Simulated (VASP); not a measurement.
# Sr2Mg (P-6m2) in VASP: further runs

Runs on Sr2Mg. Level: r2SCAN. Tasks: single point.

Program: VASP 6.6.1. These are calculated values, not measurements. Logs are shortened: lines on timing, memory, paths and dates and some standing lists are left out, and cuts for length are marked.

## Step 1: The cell of the first run

Symmetry: P-6m2, No. 187, hexagonal system. Conventional cell: a = 4.257 Å, b = 4.257 Å, c = 17.376 Å, α = 90.00°, β = 90.00°, γ = 120.00°. Sr (site symmetry -6m2) has 12 Sr at 4.26 Å within 5.6 Å. Sr (site symmetry 3m) has 3 Mg at 3.59 Å and 9 Sr at 4.26 Å within 4.7 Å. Within 4.7 Å of Sr (site symmetry -6m2) lie 6 Mg at 3.58 Å and 6 Sr at 4.26 Å. Mg (site symmetry 3m) has 6 Sr at 3.58 to 3.59 Å and 6 Mg at 4.26 Å within 4.7 Å.

## Step 2: Single point, r2SCAN

Input file POSCAR:

```
Sr2Mg
1.0
    4.2572860000      0.0000000000      0.0000000000
   -2.1286430000      3.6869180000      0.0000000000
    0.0000000000      0.0000000000     17.3758290000
Sr Mg
4 2
Direct
    0.0000000000      0.0000000000      0.0000000000
    0.3333333333      0.6666666667      0.8000800000
    0.3333333333      0.6666666667      0.5000000000
    0.3333333333      0.6666666667      0.1999200000
    0.0000000000      0.0000000000      0.6495100000
    0.0000000000      0.0000000000      0.3504900000
```

Input file INCAR.step1:

```
PREC = Accurate
ENCUT = 520
ISMEAR = 0
SIGMA = 0.2
LREAL = F
LASPH = T
NELM = 60
NBANDS = 31
GGA = PE
ALGO = Normal
EDIFF = 1E-4
LWAVE = T
LCHARG = F
```

Input file INCAR.step2:

```
PREC = Accurate
ENCUT = 520
EDIFF = 1E-6
ISMEAR = 0
SIGMA = 0.2
LREAL = F
LASPH = T
NELM = 60
ALGO = Normal
ISIF = 2
LWAVE = F
LCHARG = F
METAGGA = R2SCAN
LMIXTAU = T
NBANDS = 31
ISTART = 1
```

Input file KPOINTS:

```
regular mesh
0
Gamma
  6 6 2
```

Potentials or basis: VASP PAW PBE potentials, release 64 (Sr_sv, Mg).

Launch:

```sh
cat potpaw_PBE.64/Sr_sv/POTCAR potpaw_PBE.64/Mg/POTCAR > POTCAR
cp INCAR.step1 INCAR
mpirun -np 1 vasp_std > vasp.out
cp INCAR.step2 INCAR
mpirun -np 1 vasp_std > vasp.out
```

OUTCAR:

```text
PREC = Accurate
   ENCUT = 520
   EDIFF = 1E-6
   ISMEAR = 0
   LREAL = F
   LASPH = T
   NELM = 60
   ISIF = 2
   METAGGA = R2SCAN
   ISTART = 1

 ion  position               nearest neighbor table
   1  0.000  0.000  0.000-   2 4.26   4 4.26   2 4.26   4 4.26   2 4.26   4 4.26
   2  0.333  0.667  0.800-   5 3.59   5 3.59   5 3.59   1 4.26   1 4.26   1 4.26
   3  0.333  0.667  0.500-   5 3.58   6 3.58   5 3.58   6 3.58   5 3.58   6 3.58
   4  0.333  0.667  0.200-   6 3.59   6 3.59   6 3.59   1 4.26   1 4.26   1 4.26
   5  0.000  0.000  0.650-   3 3.58   3 3.58   3 3.58   2 3.59   2 3.59   2 3.59
   6  0.000  0.000  0.350-   3 3.58   3 3.58   3 3.58   4 3.59   4 3.59   4 3.59

  LATTYP: Found a hexagonal cell.
 ALAT       =     4.2572860000
 C/A-ratio  =     4.0814333357

  Lattice vectors:

 A1 = (   4.2572860000,   0.0000000000,   0.0000000000)
 A2 = (  -2.1286430000,   3.6869180000,   0.0000000000)
 A3 = (   0.0000000000,   0.0000000000,  17.3758290000)

Analysis of symmetry for initial positions (statically):
=====================================================================
 Subroutine PRICEL returns:
 Original cell was already a primitive cell.

 Routine SETGRP: Setting up the symmetry group for a
 hexagonal supercell.

 Subroutine GETGRP returns: Found 12 space group operations
 (whereof 12 operations were pure point group operations)
 out of a pool of 24 trial point group operations.

The static configuration has the point symmetry D_3h.

Analysis of symmetry for dynamics (positions and initial velocities):
=====================================================================
 Subroutine PRICEL returns:
 Original cell was already a primitive cell.

 Routine SETGRP: Setting up the symmetry group for a
 hexagonal supercell.

 Subroutine GETGRP returns: Found 12 space group operations
 (whereof 12 operations were pure point group operations)
 out of a pool of 24 trial point group operations.

The dynamic configuration has the point symmetry D_3h.

 Subroutine INISYM returns: Found 12 space group operations
 (whereof 12 operations are pure point group operations),
 and found     1 'primitive' translations

----------------------------------------------------------------------------------------

                                     Primitive cell

  volume of cell :     272.7356

  direct lattice vectors                    reciprocal lattice vectors
     4.257286000  0.000000000  0.000000000     0.234891431  0.135614624  0.000000000
[... 88 lines left out ...]
   NFREE  =      0    steps in history (QN), initial steepest desc. (CG)
   ISIF   =      2    stress and relaxation
   ISYM   =      2    0-nonsym 1-usesym 2-fastsym
   POTIM  = 0.5000    time-step for ionic-motion
   TEBEG  =    0.0;   TEEND  =   0.0 temperature during run
   PSTRESS=    0.0 pullay stress
   NELECT =      44.0000    total number of electrons
   NUPDOWN=      -1.0000    fix difference up-down
   EMIN   =  10.00;   EMAX   =-10.00  energy-range for DOS
   EFERMI =   0.00;   METHOD = LEGACY
   ISMEAR =     0;   SIGMA  =   0.20  broadening in eV -4-tet -1-fermi 0-gaus
   EFERMI_NEDOS =   21; number of points for ismear=-14 and -15
   IALGO  =     38    algorithm
   IMIX   =      4    mixing-type and parameters
     AMIX     =   0.40;   BMIX     =  1.00
     AMIX_MAG =   1.60;   BMIX_MAG =  1.00
  volume/ion in A,a.u.               =      45.46       306.75
  Fermi-wavevector in a.u.,A,eV,Ry     =   0.891207  1.684136 10.806419  0.794249
  Thomas-Fermi vector in A             =   2.012997
   LORBIT       =      0    0 simple, 1 ext, 2 COOP (PROOUT), +10 PAW based schemes
   METAGGA = R2SCAN    functional components
   LHFCALC =     F    Hartree Fock is set to
   AEXX    =    0.0000 exact exchange contribution
   IVDW    =     0    specifies the selected vdW correction
   LEPSILON=     F    determine dielectric tensor
   LRPA    =     F    only Hartree local field effects (RPA)
 non-spin polarized calculation
 Gauss-broadening in eV      SIGMA  =   0.20
  energy-cutoff  :      520.00
  volume of cell :      272.74
 maximum number of plane-waves:      7386
 NGX is ok and might be reduce to    32
   NGX = 15   NGY = 15   NGZ = 65

 number of electron      44.0000001 magnetization

 Free energy of the ion-electron system (eV)
  ---------------------------------------------------
  ext. energy  EPLUGINS =         0.00000000
  ---------------------------------------------------
  free energy    TOTEN  =       -68.06749338 eV

  energy without entropy =      -67.95267621  energy(sigma->0) =      -68.01008479

 E-fermi :   1.5490     XC(G=0):  -7.9397

 val. band max:        1.5369569820   @ k =   0.3333   0.1667   0.0000
 cond. band min:       1.5536495359   @ k =   0.5000   0.0000   0.0000
 fundamental gap:      0.0166925540
 Fermi energy:         1.5489964002

 k-point     1 :       0.0000    0.0000    0.0000
  band No.  band energies     occupation
      1     -36.4542      2.00000
      2     -36.2383      2.00000
      3     -36.2382      2.00000
      4     -36.0857      2.00000
      5     -17.8454      2.00000
      6     -17.7379      2.00000
[... 465 lines left out ...]
     30       2.7611      0.00000
     31       2.9323      0.00000

------------------------ aborting loop because EDIFF is reached ----------------------------------------

  FORCE on cell =-STRESS in cart. coord.  units (eV):
  Direction    XX          YY          ZZ          XY          YZ          ZX
  --------------------------------------------------------------------------------------
  -------------------------------------------------------------------------------------
  Total        0.1249180      0.1249180      1.2986630      0.0000000      0.0000000     -0.0000000
  in kB        0.7338273      0.7338274      7.6289580      0.0000000      0.0000000     -0.0000000
  external PRESSURE =       3.0322042 kB  Pullay stress =       0.0000000 kB

 VOLUME and BASIS-vectors are now :
 -----------------------------------------------------------------------------
  energy-cutoff  :      520.00
  volume of cell :      272.74
      direct lattice vectors                 reciprocal lattice vectors
     4.257286000  0.000000000  0.000000000     0.234891431  0.135614624  0.000000000
    -2.128643000  3.686918000  0.000000000     0.000000000  0.271229249  0.000000000
     0.000000000  0.000000000 17.375829000     0.000000000  0.000000000  0.057551211

 POSITION                                       TOTAL-FORCE (eV/Angst)
 -----------------------------------------------------------------------------------
      0.00000      0.00000      0.00000        -0.000000      0.000000      0.000000
     -0.00000      2.45795     13.90205         0.000000      0.000000     -0.058717
     -0.00000      2.45795      8.68791        -0.000000     -0.000000      0.000000
     -0.00000      2.45795      3.47378         0.000000      0.000000      0.058717
      0.00000      0.00000     11.28577         0.000000     -0.000000      0.041875
      0.00000      0.00000      6.09005         0.000000     -0.000000     -0.041875
 -----------------------------------------------------------------------------------
    total drift:                                0.000001     -0.000001     -0.000000

  FREE ENERGIE OF THE ION-ELECTRON SYSTEM (eV)
  ---------------------------------------------------
  free  energy   TOTEN  =       -68.0674933780 eV

  energy  without entropy=      -67.9526762107  energy(sigma->0) =      -68.01008479
```

OSZICAR.step1:

```text
N       E                     dE             d eps       ncg     rms          rms(c)
DAV:   1     0.278893503438E+03    0.27889E+03   -0.18953E+04   868   0.118E+03
DAV:   2     0.163204663220E+02   -0.26257E+03   -0.25677E+03   990   0.273E+02
DAV:   3    -0.764378257629E+01   -0.23964E+02   -0.23587E+02  1377   0.583E+01
DAV:   4    -0.908284872031E+01   -0.14391E+01   -0.14340E+01  1291   0.136E+01
DAV:   5    -0.914893613348E+01   -0.66087E-01   -0.66071E-01  1305   0.257E+00    0.256E+01
DAV:   6    -0.913506077071E+01    0.13875E-01   -0.31910E-01  1208   0.229E+00    0.147E+01
DAV:   7    -0.980999179828E+01   -0.67493E+00   -0.39446E+00  1131   0.395E+00    0.905E+00
DAV:   8    -0.910382949833E+01    0.70616E+00   -0.27013E+00  1153   0.258E+00    0.877E-01
DAV:   9    -0.911116000995E+01   -0.73305E-02   -0.96752E-02  1211   0.654E-01    0.806E-01
DAV:  10    -0.910991634009E+01    0.12437E-02   -0.60542E-03  1258   0.201E-01    0.383E-01
DAV:  11    -0.910953067951E+01    0.38566E-03   -0.28165E-03  1147   0.122E-01    0.985E-02
DAV:  12    -0.910959428785E+01   -0.63608E-04   -0.32560E-04   923   0.459E-02
   1 F= -.91095943E+01 E0= -.90527052E+01  d E =-.113778E+00
```

Run time: 27 min. Hardware: 1 thread of AMD EPYC 7R43 (Zen 3), shared host; peak memory 0.39 GiB.

What came out:

* Free energy: -68.0675 eV
* Pressure: 0.3 GPa
* Largest force: 0.059 eV/Å
* Band gap on the k mesh: zero (bands 22 and 23 overlap by 0.46 eV)

Forces on the atoms (eV/Å):
```
Sr   0.000  0.000  0.000
Sr   0.000  0.000 -0.059
Sr   0.000  0.000  0.000
Sr   0.000  0.000  0.059
Mg   0.000  0.000  0.042
Mg   0.000  0.000 -0.042
```

Stress tensor (GPa, compression positive):
```
0.07 0.00 0.00
0.00 0.07 0.00
0.00 0.00 0.76
```

Levels at points of the mesh, in eV from the Fermi level:
| k point | band 20 | band 21 | band 22 | band 23 | band 24 | band 25 |
| --- | --- | --- | --- | --- | --- | --- |
| (0.00, 0.00, 0.00) | -2.05 | -1.98 | -0.28 | 0.50 | 1.89 | 2.10 |
| (0.50, 0.00, 0.00) | -1.12 | -0.83 | -0.49 | 0.00 | 0.15 | 0.34 |
| (0.00, 0.00, 0.50) | -2.73 | -1.18 | -0.83 | 0.97 | 1.32 | 2.56 |
| (0.50, 0.00, 0.50) | -1.19 | -0.71 | -0.52 | -0.02 | 0.10 | 0.36 |

Caveat: the PAW data sets were made with another functional, which shifts forces and pressure a little.

## Step 3: Single point, r2SCAN

POSCAR is that of step 2.

Input file INCAR.step1:

```
PREC = Accurate
ENCUT = 520
ISMEAR = 0
SIGMA = 0.2
LREAL = False
LASPH = True
NELM = 80
NBANDS = 31
GGA = PE
ALGO = Normal
EDIFF = 1E-4
LWAVE = True
LCHARG = False
```

Input file INCAR.step2:

```
PREC = Accurate
ENCUT = 520
EDIFF = 1E-6
ISMEAR = 0
SIGMA = 0.2
LREAL = False
LASPH = True
NELM = 80
ALGO = Normal
ISIF = 2
LWAVE = False
LCHARG = False
METAGGA = R2SCAN
LMIXTAU = True
NBANDS = 31
ISTART = 1
```

Input file KPOINTS:

```
Automatic mesh
0
Gamma
  8 8 2
```

Potentials or basis: VASP PAW PBE potentials, release 64 (Sr_sv, Mg).

Launch:

```sh
cat potpaw_PBE.64/Sr_sv/POTCAR potpaw_PBE.64/Mg/POTCAR > POTCAR
cp INCAR.step1 INCAR
mpirun -np 1 vasp_std > vasp.out
cp INCAR.step2 INCAR
mpirun -np 1 vasp_std > vasp.out
```

Wall time 32 min (1 thread of AMD EPYC 7R43 (Zen 3), shared host); peak memory 0.42 GiB.

It converged, with:

| Property | Result |
| --- | --- |
| Free energy | -68.0387 eV |
| Pressure | 0.3 GPa |
| Largest force | 0.029 eV/Å |
| Band gap on the k mesh | zero (bands 22 and 23 overlap by 0.36 eV) |

Forces on the atoms (eV/Å):
```
Sr   0.000  0.000  0.000
Sr   0.000  0.000 -0.012
Sr   0.000  0.000  0.000
Sr   0.000  0.000  0.012
Mg   0.000  0.000  0.029
Mg   0.000  0.000 -0.029
```

Stress tensor (GPa, compression positive):
```
0.08 0.00 0.00
0.00 0.08 0.00
0.00 0.00 0.87
```

Levels at points of the mesh, in eV from the Fermi level:
| k point | band 18 | band 19 | band 20 | band 21 | band 22 | band 23 | band 24 | band 25 | band 26 | band 27 |
| --- | --- | --- | --- | --- | --- | --- | --- | --- | --- | --- |
| (0.00, 0.00, 0.00) | -4.20 | -3.42 | -2.07 | -2.01 | -0.31 | 0.48 | 1.88 | 2.06 | 2.58 | 2.58 |
| (0.50, 0.00, 0.00) | -2.02 | -1.47 | -1.17 | -0.83 | -0.50 | 0.00 | 0.14 | 0.31 | 0.69 | 0.89 |
| (0.00, 0.00, 0.50) | -4.28 | -3.12 | -2.76 | -1.20 | -0.86 | 0.95 | 1.30 | 2.55 | 2.61 | 2.61 |
| (0.50, 0.00, 0.50) | -2.03 | -1.46 | -1.24 | -0.71 | -0.54 | -0.03 | 0.09 | 0.34 | 0.70 | 0.87 |

Caveat: the PAW data sets were made with another functional, which shifts forces and pressure a little.

The gap in the log of VASP goes by the Fermi energy; the results here count the filled bands.